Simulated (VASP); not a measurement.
# YSe (R-3m) in VASP: notebook, part 3 of 3

VASP 6.6.1. The steps go on from the part before.

## 6. Single point, PBEsol

INCAR

```
PREC     = Accurate       # precision mode
ENCUT    = 520            # plane-wave cutoff, eV
EDIFF    = 1E-7           # SCF threshold, eV
ISMEAR   = 0              # smearing method
SIGMA    = 0.15           # smearing width, eV
LREAL    = F              # projectors in reciprocal space
LASPH    = T              # aspherical terms in the spheres
NELM     = 80             # most SCF steps
ALGO     = Normal         # electronic algorithm
ISIF     = 2              # what is computed and relaxed
LWAVE    = F              # write WAVECAR
LCHARG   = T              # write CHGCAR
GGA      = PS             # functional
LELF     = T              # ELF
LVHAR    = T            
NBANDS   = 16             # bands
```

KPOINTS

```
Automatic mesh
0
Gamma
  16 16 16
```

POSCAR

```
YSe
1.0
   -0.3035043177      2.7315388592      2.7315388592
    2.7315388592     -0.3035043177      2.7315388592
    2.7315388592      2.7315388592     -0.3035043177
Y Se
1 1
Direct
    0.0000000000      0.0000000000      0.0000000000
    0.5000000000      0.5000000000      0.5000000000
```

Potentials or basis: VASP PAW PBE potentials, release 64 (Y_sv, Se).

On the command line:

```sh
> cat potpaw_PBE.64/Y_sv/POTCAR potpaw_PBE.64/Se/POTCAR > POTCAR
> mpirun -np 1 vasp_std > vasp.out
```

OUTCAR:

```text
PREC = Accurate
   ENCUT = 520
   EDIFF = 1E-7
   ISMEAR = 0
   LREAL = F
   LASPH = T
   NELM = 80
   ISIF = 2
   GGA = PS

 ion  position               nearest neighbor table
   1  0.000  0.000  0.000-   2 2.89   2 2.89   2 2.89   2 2.89   2 2.89   2 2.89
   2  0.500  0.500  0.500-   1 2.89   1 2.89   1 2.89   1 2.89   1 2.89   1 2.89

  LATTYP: Found a trigonal (rhomboedric) cell.
 ALAT       =     3.8748837337
 COS(alpha) =     0.3865030675

  Lattice vectors:

 A1 = (  -0.3035043177,   2.7315388592,   2.7315388592)
 A2 = (   2.7315388592,  -0.3035043177,   2.7315388592)
 A3 = (   2.7315388592,   2.7315388592,  -0.3035043177)

Analysis of symmetry for initial positions (statically):
=====================================================================
 Subroutine PRICEL returns:
 Original cell was already a primitive cell.

 Routine SETGRP: Setting up the symmetry group for a
 trigonal (rhombohedral) supercell.

 Subroutine GETGRP returns: Found 12 space group operations
 (whereof 12 operations were pure point group operations)
 out of a pool of 12 trial point group operations.

The static configuration has the point symmetry D_3d.

Analysis of symmetry for dynamics (positions and initial velocities):
=====================================================================
 Subroutine PRICEL returns:
 Original cell was already a primitive cell.

 Routine SETGRP: Setting up the symmetry group for a
 trigonal (rhombohedral) supercell.

 Subroutine GETGRP returns: Found 12 space group operations
 (whereof 12 operations were pure point group operations)
 out of a pool of 12 trial point group operations.

The dynamic configuration has the point symmetry D_3d.

 Subroutine INISYM returns: Found 12 space group operations
[... 112 lines left out ...]
   ISMEAR =     0;   SIGMA  =   0.15  broadening in eV -4-tet -1-fermi 0-gaus
   EFERMI_NEDOS =   21; number of points for ismear=-14 and -15
   IALGO  =     38    algorithm
   IMIX   =      4    mixing-type and parameters
     AMIX     =   0.40;   BMIX     =  1.00
     AMIX_MAG =   1.60;   BMIX_MAG =  1.00
  volume/ion in A,a.u.               =      23.76       160.37
  Fermi-wavevector in a.u.,A,eV,Ry     =   1.162099  2.196050 18.374329  1.350475
  Thomas-Fermi vector in A             =   2.298664
   LORBIT       =      0    0 simple, 1 ext, 2 COOP (PROOUT), +10 PAW based schemes
   GGA     = PS    functional components
   LHFCALC =     F    Hartree Fock is set to
   AEXX    =    0.0000 exact exchange contribution
   IVDW    =     0    specifies the selected vdW correction
   LEPSILON=     F    determine dielectric tensor
   LRPA    =     F    only Hartree local field effects (RPA)
 non-spin polarized calculation
 Gauss-broadening in eV      SIGMA  =   0.15
  energy-cutoff  :      520.00
  volume of cell :       47.53
 maximum number of plane-waves:      1294
 NGX is ok and might be reduce to    30
   NGX = 15   NGY = 15   NGZ = 15

 number of electron      17.0000002 magnetization

 Free energy of the ion-electron system (eV)
  ---------------------------------------------------
  ext. energy  EPLUGINS =         0.00000000
  ---------------------------------------------------
  free energy    TOTEN  =       -14.27821575 eV

  energy without entropy =      -14.26665288  energy(sigma->0) =      -14.27243431

 E-fermi :   5.7357     XC(G=0): -10.3280

 val. band max:        5.7221520682   @ k =   0.1875   0.0000   0.0000
 cond. band min:       5.7386267410   @ k =  -0.1875   0.1250   0.1250
 fundamental gap:      0.0164746727
 Fermi energy:         5.7356965512

 k-point     1 :       0.0000    0.0000    0.0000
  band No.  band energies     occupation
      1     -37.7691      2.00000
      2     -17.7701      2.00000
      3     -17.7701      2.00000
      4     -17.6895      2.00000
      5      -9.2651      2.00000
      6       2.6950      2.00000
[... 433 lines left out ...]
      3     -17.7726      2.00000
      4     -17.6946      2.00000
      5      -9.1787      2.00000
      6       2.0638      2.00000
[... 8 lines left out ...]
     15      12.4895      0.00000
     16      15.5256      0.00000

 [... further k-points ...]

------------------------ aborting loop because EDIFF is reached ----------------------------------------

  FORCE on cell =-STRESS in cart. coord.  units (eV):
  Direction    XX          YY          ZZ          XY          YZ          ZX
  --------------------------------------------------------------------------------------
  -------------------------------------------------------------------------------------
  Total       -0.8031020     -0.8031020     -0.8031020      0.6498486      0.6498486      0.6498486
  in kB      -27.0730839    -27.0730839    -27.0730839     21.9068130     21.9068130     21.9068130
  external PRESSURE =     -27.0730839 kB  Pullay stress =       0.0000000 kB

 VOLUME and BASIS-vectors are now :
 -----------------------------------------------------------------------------
  energy-cutoff  :      520.00
  volume of cell :       47.53
      direct lattice vectors                 reciprocal lattice vectors
    -0.303504318  2.731538859  2.731538859    -0.155051578  0.174433026  0.174433026
     2.731538859 -0.303504318  2.731538859     0.174433026 -0.155051578  0.174433026
     2.731538859  2.731538859 -0.303504318     0.174433026  0.174433026 -0.155051578

 POSITION                                       TOTAL-FORCE (eV/Angst)
 -----------------------------------------------------------------------------------
      0.00000      0.00000      0.00000         0.000000     -0.000000     -0.000000
      2.57979      2.57979      2.57979        -0.000000      0.000000      0.000000
 -----------------------------------------------------------------------------------
    total drift:                               -0.000000      0.000000      0.000000

  FREE ENERGIE OF THE ION-ELECTRON SYSTEM (eV)
  ---------------------------------------------------
  free  energy   TOTEN  =       -14.2782157454 eV

  energy  without entropy=      -14.2666528833  energy(sigma->0) =      -14.27243431
```

stdout:

```text
POSCAR found type information on POSCAR Y Se
 POSCAR found :  2 types and       2 ions
 scaLAPACK will be used
 -----------------------------------------------------------------------------
|                                                                             |
|                                                                             |
|     You enforced a specific xc type in the INCAR file but a different       |
|     I HOPE YOU KNOW WHAT YOU ARE DOING!                                     |
|                                                                             |
 -----------------------------------------------------------------------------

 LDA part: xc-table for (Slater+PW92), standard interpolation
 POSCAR, INCAR and KPOINTS ok, starting setup
 FFT: planning ... GRIDC
 FFT: planning ... GRID_SOFT
 FFT: planning ... GRID
 WAVECAR not read
 entering main loop
```

It took 4.2 min on 1 thread of Intel Xeon Platinum 8488C (Sapphire Rapids), shared host; peak memory 0.48 GiB.

What came out:

| Quantity | Value |
| --- | --- |
| Free energy | -14.2782 eV |
| Pressure | -2.7 GPa |

Levels at points of the mesh, in eV from the Fermi level:
| k point | band 4 | band 5 | band 6 | band 7 | band 8 | band 9 | band 10 | band 11 | band 12 | band 13 |
| --- | --- | --- | --- | --- | --- | --- | --- | --- | --- | --- |
| (0.00, 0.00, 0.00) | -23.43 | -15.00 | -3.04 | -3.04 | -2.37 | -0.65 | -0.65 | 0.10 | 0.85 | 0.85 |
| (0.50, 0.00, 0.00) | -23.46 | -14.00 | -6.77 | -4.79 | -3.96 | 1.49 | 1.60 | 1.98 | 3.54 | 5.08 |
| (0.50, 0.50, 0.00) | -23.51 | -14.34 | -5.36 | -4.14 | -3.24 | -2.01 | 1.60 | 1.81 | 3.13 | 3.46 |
| (0.50, 0.50, 0.50) | -23.55 | -13.76 | -6.56 | -5.27 | -5.27 | 1.41 | 2.76 | 2.92 | 2.92 | 4.99 |

Caveat: the PAW data sets were made with another functional, which shifts forces and pressure a little.

## 7. The runs side by side

| cell | gap on the mesh (eV) | pressure (GPa) |
| --- | --- | --- |
| a = 5.589 Å, angles 33.6°, 2 atoms | none | -1.3 |
| a = 3.729 Å, angles 75.3°, 2 atoms | none | -3.8 |
| a = 4.670 Å, angles 45.7°, 2 atoms | none | -2.1 |
| a = 3.650 Å, angles 82.7°, 2 atoms | none | -5.6 |
| a = 3.875 Å, angles 67.3°, 2 atoms | none | -2.7 |

Alike in all rows: task single point; level PBEsol; potentials or basis VASP PAW PBE potentials, release 64 (Y_sv, Se); no spin polarisation; k mesh 16 × 16 × 16; cutoff (eV) 520; smearing gaussian 0.15 eV.

Caveats: the PAW data sets were made with another functional, which shifts forces and pressure a little.

Total energies depend on the potentials used, so only differences within one code and one set of settings carry meaning.
